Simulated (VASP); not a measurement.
# AlSi15 (a cell with a defect) in VASP: single point with r2SCAN

Aim: the single point of AlSi15 (a cell with a defect) with r2SCAN.

All numbers are computed with VASP 6.6.1; they aren't measurements. Logs are shortened: lines on timing, memory, paths and dates and some standing lists are left out, and cuts for length are marked.

### 1 The cell of the first run

The cell holds a defect, 16 atoms: a = 4.888 Å, b = 4.888 Å, c = 8.304 Å, α = 90.00°, β = 90.00°, γ = 120.00°.

### 2 Single point, r2SCAN

POSCAR reads:

```
AlSi15
1.0
    4.8879998997      0.0000000000      0.0000000000
   -2.4439999499      4.2331320868      0.0000000000
    0.0000000000      0.0000000000      8.3040000000
Si Al
15 1
Direct
    0.1666666667      0.3333333333      0.1250000000
    0.1666666667      0.3333333333      0.6250000000
    0.3333333333      0.1666666667      0.8750000000
    0.1666666667      0.8333333333      0.1250000000
    0.3333333333      0.6666666667      0.3750000000
    0.1666666667      0.8333333333      0.6250000000
    0.3333333333      0.6666666667      0.8750000000
    0.6666666667      0.3333333333      0.1250000000
    0.8333333333      0.1666666667      0.3750000000
    0.6666666667      0.3333333333      0.6250000000
    0.8333333333      0.1666666667      0.8750000000
    0.6666666667      0.8333333333      0.1250000000
    0.8333333333      0.6666666667      0.3750000000
    0.6666666667      0.8333333333      0.6250000000
    0.8333333333      0.6666666667      0.8750000000
    0.3333333333      0.1666666667      0.3750000000
```

INCAR.step1 reads:

```
PREC     = Accurate       # precision mode
ENCUT    = 440            # plane-wave cutoff, eV
ISMEAR   = 1              # smearing method
SIGMA    = 0.05           # smearing width, eV
LREAL    = F              # projectors in reciprocal space
LASPH    = T              # aspherical terms in the spheres
NELM     = 120            # most SCF steps
NBANDS   = 46             # bands
GGA      = PE             # functional
ALGO     = Normal         # electronic algorithm
EDIFF    = 1E-5           # SCF threshold, eV
LWAVE    = T              # write WAVECAR
LCHARG   = F              # write CHGCAR
GGA_COMPAT= F
```

INCAR.step2 reads:

```
PREC     = Accurate       # precision mode
ENCUT    = 440            # plane-wave cutoff, eV
EDIFF    = 1E-6           # SCF threshold, eV
ISMEAR   = 1              # smearing method
SIGMA    = 0.05           # smearing width, eV
LREAL    = F              # projectors in reciprocal space
LASPH    = T              # aspherical terms in the spheres
NELM     = 120            # most SCF steps
ALGO     = Normal         # electronic algorithm
ISIF     = 2              # what is computed and relaxed
LWAVE    = F              # write WAVECAR
LCHARG   = T              # write CHGCAR
METAGGA  = R2SCAN         # meta-GGA
LMIXTAU  = T            
LELF     = T              # ELF
LVHAR    = T            
NBANDS   = 46             # bands
ISTART   = 1            
GGA_COMPAT= F
```

KPOINTS reads:

```
regular mesh
0
Gamma
  3 3 2
```

Potentials or basis: VASP PAW PBE potentials, release 64 (Si, Al).

On the command line:

```sh
$ cat potpaw_PBE.64/Si/POTCAR potpaw_PBE.64/Al/POTCAR > POTCAR
$ cp INCAR.step1 INCAR
$ mpirun -np 1 vasp_std > vasp.out
$ cp INCAR.step2 INCAR
$ mpirun -np 1 vasp_std > vasp.out
```

OUTCAR:

```text
PREC = Accurate
   ENCUT = 440
   EDIFF = 1E-6
   ISMEAR = 1
   LREAL = F
   LASPH = T
   NELM = 120
   ISIF = 2
   METAGGA = R2SCAN
   ISTART = 1

 ion  position               nearest neighbor table
   1  0.167  0.333  0.125-  12 2.44  12 2.44   4 2.44   4 2.44   8 2.44   8 2.44  16 2.51   3 2.51
                             5 2.51   7 2.51  11 2.51   9 2.51
   2  0.167  0.333  0.625-  14 2.44  14 2.44   6 2.44   6 2.44  10 2.44  10 2.44  16 2.51   3 2.51
                             5 2.51   7 2.51  11 2.51   9 2.51
   3  0.333  0.167  0.875-  15 2.44  15 2.44   7 2.44   7 2.44  11 2.44  11 2.44   1 2.51   2 2.51
                             4 2.51   6 2.51  10 2.51   8 2.51
   4  0.167  0.833  0.125-   8 2.44   8 2.44   1 2.44   1 2.44  12 2.44  12 2.44   7 2.51   5 2.51
                            16 2.51   3 2.51  13 2.51  15 2.51
   5  0.333  0.667  0.375-   9 2.44   9 2.44  16 2.44  16 2.44  13 2.44  13 2.44   4 2.51   6 2.51
                             1 2.51   2 2.51  12 2.51  14 2.51
   6  0.167  0.833  0.625-  10 2.44  10 2.44   2 2.44   2 2.44  14 2.44  14 2.44   7 2.51   5 2.51
                            16 2.51   3 2.51  13 2.51  15 2.51
   7  0.333  0.667  0.875-  11 2.44  11 2.44   3 2.44   3 2.44  15 2.44  15 2.44   6 2.51   4 2.51
                             1 2.51   2 2.51  12 2.51  14 2.51
   8  0.667  0.333  0.125-   4 2.44   4 2.44  12 2.44  12 2.44   1 2.44   1 2.44   9 2.51  11 2.51
                            15 2.51  13 2.51  16 2.51   3 2.51
   9  0.833  0.167  0.375-   5 2.44   5 2.44  13 2.44  13 2.44  16 2.44  16 2.44  10 2.51   8 2.51
                            12 2.51  14 2.51   1 2.51   2 2.51
  10  0.667  0.333  0.625-   6 2.44   6 2.44  14 2.44  14 2.44   2 2.44   2 2.44   9 2.51  11 2.51
                            15 2.51  13 2.51  16 2.51   3 2.51
  11  0.833  0.167  0.875-   7 2.44   7 2.44  15 2.44  15 2.44   3 2.44   3 2.44   8 2.51  10 2.51
                            12 2.51  14 2.51   1 2.51   2 2.51
  12  0.667  0.833  0.125-   1 2.44   1 2.44   8 2.44   8 2.44   4 2.44   4 2.44  15 2.51  13 2.51
                            11 2.51   9 2.51   5 2.51   7 2.51
  13  0.833  0.667  0.375-  16 2.44  16 2.44   9 2.44   9 2.44   5 2.44   5 2.44  12 2.51  14 2.51
                             8 2.51  10 2.51   6 2.51   4 2.51
  14  0.667  0.833  0.625-   2 2.44   2 2.44  10 2.44  10 2.44   6 2.44   6 2.44  15 2.51  13 2.51
                            11 2.51   9 2.51   5 2.51   7 2.51
  15  0.833  0.667  0.875-   3 2.44   3 2.44  11 2.44  11 2.44   7 2.44   7 2.44  14 2.51  12 2.51
                             8 2.51  10 2.51   6 2.51   4 2.51
  16  0.333  0.167  0.375-  13 2.44  13 2.44   5 2.44   5 2.44   9 2.44   9 2.44   1 2.51   2 2.51
                             6 2.51   4 2.51   8 2.51  10 2.51

  LATTYP: Found a hexagonal cell.
 ALAT       =     4.8879998997
 C/A-ratio  =     1.6988543720

  Lattice vectors:

 A1 = (   4.8879998997,   0.0000000000,   0.0000000000)
 A2 = (  -2.4439999499,   4.2331320868,   0.0000000000)
 A3 = (   0.0000000000,   0.0000000000,   8.3040000000)

Analysis of symmetry for initial positions (statically):
=====================================================================
 Subroutine PRICEL returns:
 Original cell was already a primitive cell.

 Routine SETGRP: Setting up the symmetry group for a
 hexagonal supercell.

 Subroutine GETGRP returns: Found 12 space group operations
 (whereof  2 operations were pure point group operations)
 out of a pool of 24 trial point group operations.

The static configuration has the point symmetry C_1h.
 The point group associated with its full space group is D_3h.

Analysis of symmetry for dynamics (positions and initial velocities):
=====================================================================
 Subroutine PRICEL returns:
 Original cell was already a primitive cell.

 Routine SETGRP: Setting up the symmetry group for a
 hexagonal supercell.

 Subroutine GETGRP returns: Found 12 space group operations
 (whereof  2 operations were pure point group operations)
 out of a pool of 24 trial point group operations.

The dynamic configuration has the point symmetry C_1h.
 The point group associated with its full space group is D_3h.

 Subroutine INISYM returns: Found 12 space group operations
 (whereof  2 operations are pure point group operations),
 and found     1 'primitive' translations

----------------------------------------------------------------------------------------

                                     Primitive cell

  volume of cell :     171.8226

  direct lattice vectors                    reciprocal lattice vectors
     4.887999900  0.000000000  0.000000000     0.204582656  0.118115851  0.000000000
    -2.443999950  4.233132087  0.000000000     0.000000000  0.236231703  0.000000000
     0.000000000  0.000000000  8.304000000     0.000000000  0.000000000  0.120423892

  length of vectors
     4.887999900  4.887999900  8.304000000     0.236231703  0.236231703  0.120423892
[... 51 lines left out ...]
     0.000000000  0.000000000  0.060211946     0.000000000  0.000000000  0.500000000

  Length of vectors
     0.078743901  0.078743901  0.060211946

  Shift w.r.t. Gamma in fractional coordinates (k-lattice)
     0.000000000  0.000000000  0.000000000

 Subroutine IBZKPT returns following result:
 ===========================================

 Found      6 irreducible k-points:

 Following reciprocal coordinates:
            Coordinates               Weight
  0.000000  0.000000  0.000000      1.000000
  0.333333  0.000000  0.000000      6.000000
  0.333333  0.333333  0.000000      2.000000
  0.000000  0.000000  0.500000      1.000000
  0.333333  0.000000  0.500000      6.000000
  0.333333  0.333333  0.500000      2.000000
   k-points           NKPTS =      6   k-points in BZ     NKDIM =      6   number of bands    NBANDS=     46
   number of dos      NEDOS =    301   number of ions     NIONS =     16
   total plane-waves  NPLWV =  77760
   dimension x,y,z NGX =    36 NGY =   36 NGZ =   60
   dimension x,y,z NGXF=    72 NGYF=   72 NGZF=  120
   ions per type =              15   1
   NGX,Y,Z   is equivalent  to a cutoff of  12.24, 12.24, 12.01 a.u.
   NGXF,Y,Z  is equivalent  to a cutoff of  24.49, 24.49, 24.02 a.u.
 SYSTEM =  unknown system
   PREC   = accura    normal or accurate (medium, high low for compatibility)
   ISTART =      1    job   : 0-new  1-cont  2-samecut
   ICHARG =      0    charge: 1-file 2-atom 10-const
   ISPIN  =      1    spin polarized calculation?
   LNONCOLLINEAR =      F non collinear calculations
   LSORBIT =      F    spin-orbit coupling
   LASPH  =      T    aspherical Exc in radial PAW
   ENCUT  =  440.0 eV  32.34 Ry    5.69 a.u.   8.36  8.36 14.20*2*pi/ulx,y,z
   NELM   =    120;   NELMIN=  2; NELMDL=  0     # of ELM steps
   EDIFF  = 0.1E-05   stopping-criterion for ELM
   LREAL  =      F    real-space projection
   EDIFFG = 0.1E-04   stopping-criterion for IOM
   NSW    =      0    number of steps for IOM
   IBRION =     -1    ionic relax: 0-MD 1-quasi-New 2-CG
   NFREE  =      0    steps in history (QN), initial steepest desc. (CG)
   ISIF   =      2    stress and relaxation
   ISYM   =      2    0-nonsym 1-usesym 2-fastsym
   POTIM  = 0.5000    time-step for ionic-motion
   TEBEG  =    0.0;   TEEND  =   0.0 temperature during run
   PSTRESS=    0.0 pullay stress
   NELECT =      63.0000    total number of electrons
   NUPDOWN=      -1.0000    fix difference up-down
   EMIN   =  10.00;   EMAX   =-10.00  energy-range for DOS
   EFERMI =   0.00;   METHOD = LEGACY
   ISMEAR =     1;   SIGMA  =   0.05  broadening in eV -4-tet -1-fermi 0-gaus
   EFERMI_NEDOS =   21; number of points for ismear=-14 and -15
   IALGO  =     38    algorithm
   IMIX   =      4    mixing-type and parameters
     AMIX     =   0.40;   BMIX     =  1.00
     AMIX_MAG =   1.60;   BMIX_MAG =  1.00
  volume/ion in A,a.u.               =      10.74        72.47
  Fermi-wavevector in a.u.,A,eV,Ry     =   1.171732  2.214252 18.680194  1.372956
  Thomas-Fermi vector in A             =   2.308171
   LORBIT       =      0    0 simple, 1 ext, 2 COOP (PROOUT), +10 PAW based schemes
   METAGGA = R2SCAN    functional components
   LHFCALC =     F    Hartree Fock is set to
   AEXX    =    0.0000 exact exchange contribution
   IVDW    =     0    specifies the selected vdW correction
   LEPSILON=     F    determine dielectric tensor
   LRPA    =     F    only Hartree local field effects (RPA)
 non-spin polarized calculation
 Methfessel and Paxton  Order N= 1 SIGMA  =   0.05
  energy-cutoff  :      440.00
  volume of cell :      171.82
 maximum number of plane-waves:      3635
 NGX is ok and might be reduce to    36
   NGX = 17   NGY = 17   NGZ = 29

 number of electron      62.9999999 magnetization

 Free energy of the ion-electron system (eV)
  ---------------------------------------------------
  ext. energy  EPLUGINS =         0.00000000
  ---------------------------------------------------
  free energy    TOTEN  =      -122.95967679 eV

  energy without entropy =     -122.96005830  energy(sigma->0) =     -122.95980396

 E-fermi :  14.8137     XC(G=0): -13.2448

 val. band max:       14.7713001657   @ k =   0.3333   0.3333   0.0000
 cond. band min:      14.9355694012   @ k =   0.3333   0.3333   0.0000
 fundamental gap:      0.1642692355
 Fermi energy:        14.8137473669

 k-point     1 :       0.0000    0.0000    0.0000
  band No.  band energies     occupation
      1      -3.8379      2.00000
      2      -1.7248      2.00000
      3      -1.4619      2.00000
      4       4.3540      2.00000
      5       4.3540      2.00000
      6       4.3656      2.00000
[... 265 lines left out ...]
     42      16.7006      0.00000
     43      19.8250      0.00000
 [bands above 43 left out]

------------------------ aborting loop because EDIFF is reached ----------------------------------------

  FORCE on cell =-STRESS in cart. coord.  units (eV):
  Direction    XX          YY          ZZ          XY          YZ          ZX
  --------------------------------------------------------------------------------------
  -------------------------------------------------------------------------------------
  Total       47.0182434     47.0182434     49.2915573     -0.0000000      0.0000000      0.0000000
  in kB      438.4263353    438.4263353    459.6240790     -0.0000000      0.0000000      0.0000000
  external PRESSURE =     445.4922499 kB  Pullay stress =       0.0000000 kB

 VOLUME and BASIS-vectors are now :
 -----------------------------------------------------------------------------
  energy-cutoff  :      440.00
  volume of cell :      171.82
      direct lattice vectors                 reciprocal lattice vectors
     4.887999900  0.000000000  0.000000000     0.204582656  0.118115851  0.000000000
    -2.443999950  4.233132087  0.000000000     0.000000000  0.236231703  0.000000000
     0.000000000  0.000000000  8.304000000     0.000000000  0.000000000  0.120423892

 POSITION                                       TOTAL-FORCE (eV/Angst)
 -----------------------------------------------------------------------------------
      0.00000      1.41104      1.03800        -0.000731      0.000422     -0.117957
      0.00000      1.41104      5.19000        -0.000731      0.000422      0.117957
      1.22200      0.70552      7.26600        -0.000000     -0.000000     -0.000000
     -1.22200      3.52761      1.03800         0.000000     -0.000844     -0.117957
     -0.00000      2.82209      3.11400        -0.073245     -0.042288     -0.000000
     -1.22200      3.52761      5.19000         0.000000     -0.000844      0.117957
[... 8 lines left out ...]
      2.44400      2.82209      7.26600        -0.053582      0.030936     -0.000000
      1.22200      0.70552      3.11400        -0.000000     -0.000000     -0.000000
 -----------------------------------------------------------------------------------
    total drift:                                0.000000     -0.000000     -0.000000

  FREE ENERGIE OF THE ION-ELECTRON SYSTEM (eV)
  ---------------------------------------------------
  free  energy   TOTEN  =      -122.9596767944 eV

  energy  without entropy=     -122.9600582979  energy(sigma->0) =     -122.95980396
```

Run time: 6.8 min. Hardware: 1 thread of AMD EPYC 7R13, shared host; peak memory 0.25 GiB.

What came out:

| Item | Value |
| --- | --- |
| Free energy | -122.9597 eV |
| Pressure | 44.5 GPa |
| Largest force | 0.144 eV/Å |
| Band gap on the k mesh | zero (an odd number of electrons rules out a gap without spin polarisation) |

Forces in eV/Å, atoms in the order of the input:
```
Si  -0.001  0.000 -0.118
Si  -0.001  0.000  0.118
Si   0.000  0.000  0.000
Si   0.000 -0.001 -0.118
Si  -0.073 -0.042  0.000
Si   0.000 -0.001  0.118
Si   0.054  0.031  0.000
Si   0.001  0.000 -0.118
Si   0.000  0.085  0.000
Si   0.001  0.000  0.118
Si   0.000 -0.062  0.000
Si   0.000  0.000 -0.144
Si   0.073 -0.042  0.000
Si   0.000  0.000  0.144
Si  -0.054  0.031  0.000
Al   0.000  0.000  0.000
```

Levels at points of the mesh, in eV from the Fermi level:
```
           k point  band 26  band 27  band 28  band 29  band 30  band 31  band 32  band 33  band 34  band 35
(0.00, 0.00, 0.00)    -2.36    -2.11    -2.08    -2.08    -1.40    -1.40    -1.24    -1.06    -1.06    -0.51
(0.00, 0.00, 0.50)    -5.32    -5.21    -5.21    -4.86    -4.00     2.51     2.51     2.58     2.59     2.59
```

Caveat: the k points lie up to 0.49 Å⁻¹ apart, too coarse for converged energies and pressures of a metal; the PAW data sets were made with another functional, which shifts forces and pressure a little.

The gap in the log of VASP goes by the Fermi energy; the results here count the filled bands.